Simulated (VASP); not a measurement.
# LaSi (Pm-3m) in VASP: single point with PBE

Aim: the single point of LaSi with PBE.

Everything below comes from runs of VASP 6.6.1. Logs are shortened: lines on timing, memory, paths and dates and some standing lists are left out, and cuts for length are marked.

**1. The cell of the first run**

It takes space group Pm-3m (No. 221, cubic). The conventional cell has a = 3.717 Å, b = 3.717 Å, c = 3.717 Å, α = 90.00°, β = 90.00°, γ = 90.00°. La (site symmetry m-3m) has 8 Si at 3.22 Å and 6 La at 3.72 Å within 4.2 Å. Si (site symmetry m-3m) has 8 La at 3.22 Å and 6 Si at 3.72 Å within 4.2 Å.

**2. Single point, PBE**

POSCAR reads:

```
LaSi
1.0
    3.7167459219      0.0000000000      0.0000000000
    0.0000000000      3.7167459219      0.0000000000
    0.0000000000      0.0000000000      3.7167459219
La Si
1 1
Direct
    0.0000000000      0.0000000000      0.0000000000
    0.5000000000      0.5000000000      0.5000000000
```

INCAR.step1 reads:

```
SYSTEM = LaSi
PREC = Accurate ; ENCUT = 400
EDIFF = 1E-6 ; ISMEAR = 0
SIGMA = 0.1 ; LREAL = .FALSE.
LASPH = .TRUE. ; NELM = 200
ALGO = Normal ; ISIF = 2
LWAVE = .FALSE. ; LCHARG = .TRUE.
LMAXMIX = 6 ; GGA = PE
NBANDS = 14 ; GGA_COMPAT = .FALSE.
NEDOS = 2001 ; LORBIT = 11
```

KPOINTS.step1 reads:

```
Automatic mesh
0
G
  16 16 16
  0 0 0
```

INCAR.step2 reads:

```
SYSTEM = LaSi
PREC = Accurate ; ENCUT = 400
EDIFF = 1E-6 ; ISMEAR = -5
SIGMA = 0.1 ; LREAL = .FALSE.
LASPH = .TRUE. ; NELM = 200
ALGO = Normal ; ISIF = 2
LWAVE = .FALSE. ; LCHARG = .FALSE.
LMAXMIX = 6 ; GGA = PE
LORBIT = 11 ; NEDOS = 1001
ICHARG = 11 ; GGA_COMPAT = .FALSE.
```

KPOINTS.step2 reads:

```
Automatic mesh
0
G
  24 24 24
  0 0 0
```

Potentials or basis: VASP PAW PBE potentials, release 64 (La, Si).

Run with:

```console
$ cat potpaw_PBE.64/La/POTCAR potpaw_PBE.64/Si/POTCAR > POTCAR
$ cp INCAR.step1 INCAR
$ cp KPOINTS.step1 KPOINTS
$ mpirun -np 1 vasp_std > vasp.out
$ cp INCAR.step2 INCAR
$ cp KPOINTS.step2 KPOINTS
$ mpirun -np 1 vasp_std > vasp.out
```

OUTCAR:

```text
SYSTEM = LaSi
   PREC = Accurate
   ENCUT = 400
   EDIFF = 1E-6
   ISMEAR = -5
   LREAL = .FALSE.
   LASPH = .TRUE.
   NELM = 200
   ISIF = 2
   GGA = PE
   LORBIT = 11
   ICHARG = 11

 ion  position               nearest neighbor table
   1  0.000  0.000  0.000-   2 3.22   2 3.22   2 3.22   2 3.22   2 3.22   2 3.22   2 3.22   2 3.22

   2  0.500  0.500  0.500-   1 3.22   1 3.22   1 3.22   1 3.22   1 3.22   1 3.22   1 3.22   1 3.22

  LATTYP: Found a simple cubic cell.
 ALAT       =     3.7167459219

  Lattice vectors:

 A1 = (   3.7167459219,   0.0000000000,   0.0000000000)
 A2 = (   0.0000000000,   3.7167459219,   0.0000000000)
 A3 = (   0.0000000000,   0.0000000000,   3.7167459219)

Analysis of symmetry for initial positions (statically):
=====================================================================
 Subroutine PRICEL returns:
 Original cell was already a primitive cell.

 Routine SETGRP: Setting up the symmetry group for a
 simple cubic supercell.

 Subroutine GETGRP returns: Found 48 space group operations
 (whereof 48 operations were pure point group operations)
 out of a pool of 48 trial point group operations.

The static configuration has the point symmetry O_h .

Analysis of symmetry for dynamics (positions and initial velocities):
=====================================================================
 Subroutine PRICEL returns:
 Original cell was already a primitive cell.

 Routine SETGRP: Setting up the symmetry group for a
 simple cubic supercell.

 Subroutine GETGRP returns: Found 48 space group operations
 (whereof 48 operations were pure point group operations)
 out of a pool of 48 trial point group operations.

The dynamic configuration has the point symmetry O_h .

 Subroutine INISYM returns: Found 48 space group operations
 (whereof 48 operations are pure point group operations),
 and found     1 'primitive' translations

----------------------------------------------------------------------------------------

                                     Primitive cell

  volume of cell :      51.3439

  direct lattice vectors                    reciprocal lattice vectors
     3.716745922  0.000000000  0.000000000     0.269052559  0.000000000  0.000000000
     0.000000000  3.716745922  0.000000000     0.000000000  0.269052559  0.000000000
     0.000000000  0.000000000  3.716745922     0.000000000  0.000000000  0.269052559

  length of vectors
     3.716745922  3.716745922  3.716745922     0.269052559  0.269052559  0.269052559

  position of ions in fractional coordinates (direct lattice)
     0.000000000  0.000000000  0.000000000
     0.500000000  0.500000000  0.500000000

  ion indices of the primitive-cell ions
   primitive index   ion index
                 1           1
                 2           2

----------------------------------------------------------------------------------------

 KPOINTS: Automatic mesh

Automatic generation of k-mesh.
 Grid dimensions read from file:
 generate k-points for:   24   24   24

 Generating k-lattice:

  Cartesian coordinates                     Fractional coordinates (reciprocal lattice)
     0.011210523  0.000000000  0.000000000     0.041666667  0.000000000  0.000000000
     0.000000000  0.011210523  0.000000000     0.000000000  0.041666667  0.000000000
     0.000000000  0.000000000  0.011210523     0.000000000  0.000000000  0.041666667

  Length of vectors
     0.011210523  0.011210523  0.011210523

  Shift w.r.t. Gamma in fractional coordinates (k-lattice)
     0.000000000  0.000000000  0.000000000

 TETIRR: Found   6890 inequivalent tetrahedra from    82944

 Subroutine IBZKPT returns following result:
 ===========================================

 Found    455 irreducible k-points:

 Following reciprocal coordinates:
            Coordinates               Weight
  0.000000  0.000000  0.000000      1.000000
  0.041667  0.000000  0.000000      6.000000
  0.083333  0.000000  0.000000      6.000000
  0.125000  0.000000  0.000000      6.000000
  0.166667  0.000000  0.000000      6.000000
  0.208333  0.000000  0.000000      6.000000
[... 16 lines left out ...]
  0.416667  0.041667  0.000000     24.000000
  0.458333  0.041667  0.000000     24.000000
 [... further k-points ...]
   k-points           NKPTS =    455   k-points in BZ     NKDIM =    455   number of bands    NBANDS=     11
   number of dos      NEDOS =   1001   number of ions     NIONS =      2
   total plane-waves  NPLWV =  13824
   dimension x,y,z NGX =    24 NGY =   24 NGZ =   24
   dimension x,y,z NGXF=    48 NGYF=   48 NGZF=   48
   ions per type =               1   1
   NGX,Y,Z   is equivalent  to a cutoff of  10.73, 10.73, 10.73 a.u.
   NGXF,Y,Z  is equivalent  to a cutoff of  21.47, 21.47, 21.47 a.u.
 SYSTEM =  LaSi
   PREC   = accura    normal or accurate (medium, high low for compatibility)
   ISTART =      0    job   : 0-new  1-cont  2-samecut
   ICHARG =     11    charge: 1-file 2-atom 10-const
   ISPIN  =      1    spin polarized calculation?
   LNONCOLLINEAR =      F non collinear calculations
   LSORBIT =      F    spin-orbit coupling
   LASPH  =      T    aspherical Exc in radial PAW
   ENCUT  =  400.0 eV  29.40 Ry    5.42 a.u.   6.06  6.06  6.06*2*pi/ulx,y,z
   NELM   =    200;   NELMIN=  2; NELMDL=  0     # of ELM steps
   EDIFF  = 0.1E-05   stopping-criterion for ELM
   LREAL  =      F    real-space projection
   EDIFFG = 0.1E-04   stopping-criterion for IOM
   NSW    =      0    number of steps for IOM
   IBRION =     -1    ionic relax: 0-MD 1-quasi-New 2-CG
   NFREE  =      0    steps in history (QN), initial steepest desc. (CG)
   ISIF   =      2    stress and relaxation
   ISYM   =      2    0-nonsym 1-usesym 2-fastsym
   POTIM  = 0.5000    time-step for ionic-motion
   TEBEG  =    0.0;   TEEND  =   0.0 temperature during run
   PSTRESS=    0.0 pullay stress
   NELECT =      15.0000    total number of electrons
   NUPDOWN=      -1.0000    fix difference up-down
   EMIN   =  10.00;   EMAX   =-10.00  energy-range for DOS
   EFERMI =   0.00;   METHOD = LEGACY
   ISMEAR =    -5;   SIGMA  =   0.10  broadening in eV -4-tet -1-fermi 0-gaus
   EFERMI_NEDOS =   21; number of points for ismear=-14 and -15
   IALGO  =     38    algorithm
   IMIX   =      4    mixing-type and parameters
     AMIX     =   0.40;   BMIX     =  1.00
     AMIX_MAG =   1.60;   BMIX_MAG =  1.00
  volume/ion in A,a.u.               =      25.67       173.24
  Fermi-wavevector in a.u.,A,eV,Ry     =   1.086281  2.052774 16.054976  1.180007
  Thomas-Fermi vector in A             =   2.222415
   LORBIT       =     11    0 simple, 1 ext, 2 COOP (PROOUT), +10 PAW based schemes
   GGA     = PE    functional components
   LHFCALC =     F    Hartree Fock is set to
   AEXX    =    0.0000 exact exchange contribution
   IVDW    =     0    specifies the selected vdW correction
   LEPSILON=     F    determine dielectric tensor
   LRPA    =     F    only Hartree local field effects (RPA)
 non-spin polarized calculation
 Fermi weights with tetrahedron method with Bloechl corrections
  energy-cutoff  :      400.00
  volume of cell :       51.34
 maximum number of plane-waves:       952

 number of electron      15.0000007 magnetization

 Free energy of the ion-electron system (eV)
  ---------------------------------------------------
  ext. energy  EPLUGINS =         0.00000000
  ---------------------------------------------------
  free energy    TOTEN  =       -11.15342436 eV

  energy without entropy =      -11.15342436  energy(sigma->0) =      -11.15342436

 E-fermi :   8.3395     XC(G=0): -10.0953

 val. band max:        8.3460028609   @ k =   0.5000   0.2917   0.2083
 cond. band min:       8.3213997722   @ k =   0.3333   0.0417   0.0000
 fundamental gap:     -0.0246030887
 Fermi energy:         8.3395089100

 k-point     1 :       0.0000    0.0000    0.0000
  band No.  band energies     occupation
      1     -24.4166      2.00000
      2      -7.8132      2.00000
      3      -7.8132      2.00000
      4      -7.8132      2.00000
      5      -0.1701      2.00000
      6       7.2896      2.00000
      7       7.2896      2.00000
      8       9.1772      0.00000
      9       9.1772      0.00000
     10       9.1772      0.00000
     11      10.4027      0.00000

 k-point     2 :       0.0417    0.0000    0.0000
  band No.  band energies     occupation
      1     -24.4153      2.00000
      2      -7.8320      2.00000
      3      -7.8116      2.00000
      4      -7.8116      2.00000
      5      -0.1438      2.00000
      6       7.2866      2.00000
      7       7.3020      2.00000
      8       9.1474      0.00000
      9       9.1583      0.00000
     10       9.1583      0.00000
     11      10.3996      0.00000

 k-point     3 :       0.0833    0.0000    0.0000
  band No.  band energies     occupation
      1     -24.4114      2.00000
      2      -7.8863      2.00000
      3      -7.8067      2.00000
      4      -7.8067      2.00000
      5      -0.0664      2.00000
      6       7.2596      2.00000
      7       7.3387      2.00000
      8       9.0851      0.00000
      9       9.1019      0.00000
     10       9.1019      0.00000
     11      10.3907      0.00000
[... 267 lines left out ...]
 k-point    23 :       0.4167    0.0417    0.0000
  band No.  band energies     occupation
      1     -24.3424      2.00000
      2      -8.7133      2.00000
      3      -7.7369      2.00000
      4      -7.7193      2.00000
      5       1.6091      2.00000
      6       4.7928      2.00000
      7       7.9789      2.00000
      8       8.0789      2.00000
      9       8.3048      1.50739
     10       9.8719      0.00000
     11      10.2235      0.00000

 k-point    24 :       0.4583    0.0417    0.0000
  band No.  band energies     occupation
      1     -24.3384      2.00000
      2      -8.7561      2.00000
      3      -7.7317      2.00000
      4      -7.7143      2.00000
      5       1.7617      2.00000
      6       4.5827      2.00000
      7       7.9498      2.00000
      8       8.0235      2.00000
      9       8.3605      0.14539
     10       9.8109      0.00000
     11      10.2628      0.00000

 [... further k-points ...]

------------------------ aborting loop because EDIFF is reached ----------------------------------------

  FORCE on cell =-STRESS in cart. coord.  units (eV):
  Direction    XX          YY          ZZ          XY          YZ          ZX
  --------------------------------------------------------------------------------------
  -------------------------------------------------------------------------------------
  Total       -0.0106947     -0.0106947     -0.0106947     -0.0000000     -0.0000000      0.0000000
  in kB       -0.3337266     -0.3337266     -0.3337266     -0.0000000     -0.0000000      0.0000000
  external PRESSURE =      -0.3337266 kB  Pullay stress =       0.0000000 kB

 VOLUME and BASIS-vectors are now :
 -----------------------------------------------------------------------------
  energy-cutoff  :      400.00
  volume of cell :       51.34
      direct lattice vectors                 reciprocal lattice vectors
     3.716745922  0.000000000  0.000000000     0.269052559  0.000000000  0.000000000
     0.000000000  3.716745922  0.000000000     0.000000000  0.269052559  0.000000000
     0.000000000  0.000000000  3.716745922     0.000000000  0.000000000  0.269052559

 POSITION                                       TOTAL-FORCE (eV/Angst)
 -----------------------------------------------------------------------------------
      0.00000      0.00000      0.00000         0.000000      0.000000      0.000000
      1.85837      1.85837      1.85837         0.000000      0.000000      0.000000
 -----------------------------------------------------------------------------------
    total drift:                               -0.000000      0.000000      0.000000

  FREE ENERGIE OF THE ION-ELECTRON SYSTEM (eV)
  ---------------------------------------------------
  free  energy   TOTEN  =       -11.1534243607 eV

  energy  without entropy=      -11.1534243607  energy(sigma->0) =      -11.15342436

 total charge

# of ion       s       p       d       f       tot
--------------------------------------------------
    1        2.029   5.620   0.758   0.158   8.565
    2        0.820   0.802   0.000   0.000   1.621
--------------------------------------------------
tot          2.849   6.422   0.758   0.158  10.187
```

It took 2.6 min on 1 thread of Intel Xeon (Emerald Rapids), shared host; peak memory 0.36 GiB.

Results:

```
Valence electrons inside the program's atomic spheres : La 8.56; Si 1.62
```

Levels at points of the mesh, in eV from the Fermi level:
```tsv
k point	band 6	band 7	band 8	band 9	band 10	band 11
(0.00, 0.00, 0.00)	-1.05	-1.05	0.84	0.84	0.84	2.06
(0.50, 0.00, 0.00)	-3.87	-0.35	-0.35	0.02	1.40	1.95
(0.50, 0.50, 0.00)	-1.36	-1.36	-0.28	0.98	2.01	2.01
(0.50, 0.50, 0.50)	-3.57	-3.57	-3.57	2.09	2.09	2.09
```

Caveat: spin-orbit coupling is left out, which moves the levels of the heavy elements; an odd number of electrons without spin polarisation forces a metal; a magnetic or distorted state may lie lower.
